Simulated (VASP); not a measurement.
Consider the following.

K is modelled in the cubic space group Im-3m (No. 229), the bcc (W type) structure, Pearson symbol cI2. Lattice parameters: a = b = c = 5.301 Å, α = β = γ = 90.00°. K on 2a is surrounded by 8 K at 4.591 Å and 6 K at 5.301 Å. (Neighbours: up to the widest gap in distance over summed covalent radii, below 1.35, at either atom.)
(The calculation used a cell of 1 atom; values per cell refer to that cell.)

Method: vdW-DF-cx, VASP's PBE PAW potentials (set 64) (plane waves; VASP 6.6.1). Settings: 520 eV cut-off, 10×10×10 Γ-centred mesh, first-order Methfessel-Paxton smearing of 0.10 eV, potentials K_sv.

### Question
Give the energy at these volumes per atom, relative to the lowest: 69.18, 71.39, 73.60, 75.81, 78.01 Å³.

### Answer
4.2, 1.3, 0.0, 0.1, 1.5 meV/atom. A third-order Birch-Murnaghan fit gives B0 = 3.2 GPa and B0′ = 3.6.

Measured: bulk modulus 3.8 GPa at 0 K (the computed value is lower), as given by H. Levämäki et al., Physical Review B (2014), arXiv:1402.3671 [corrected for temperature and zero-point phonon effects]; a 5.212 Å at 0 K (computed value off by +1.7 %), as given by Gábor I. Csonka et al., Physical Review B (2009), arXiv:0903.4037 [low-temperature or extrapolated to 0 K; zero-point anharmonic expansion removed].

The compound is K in the bcc structure. Its lattice parameter is that of the fit's minimum.
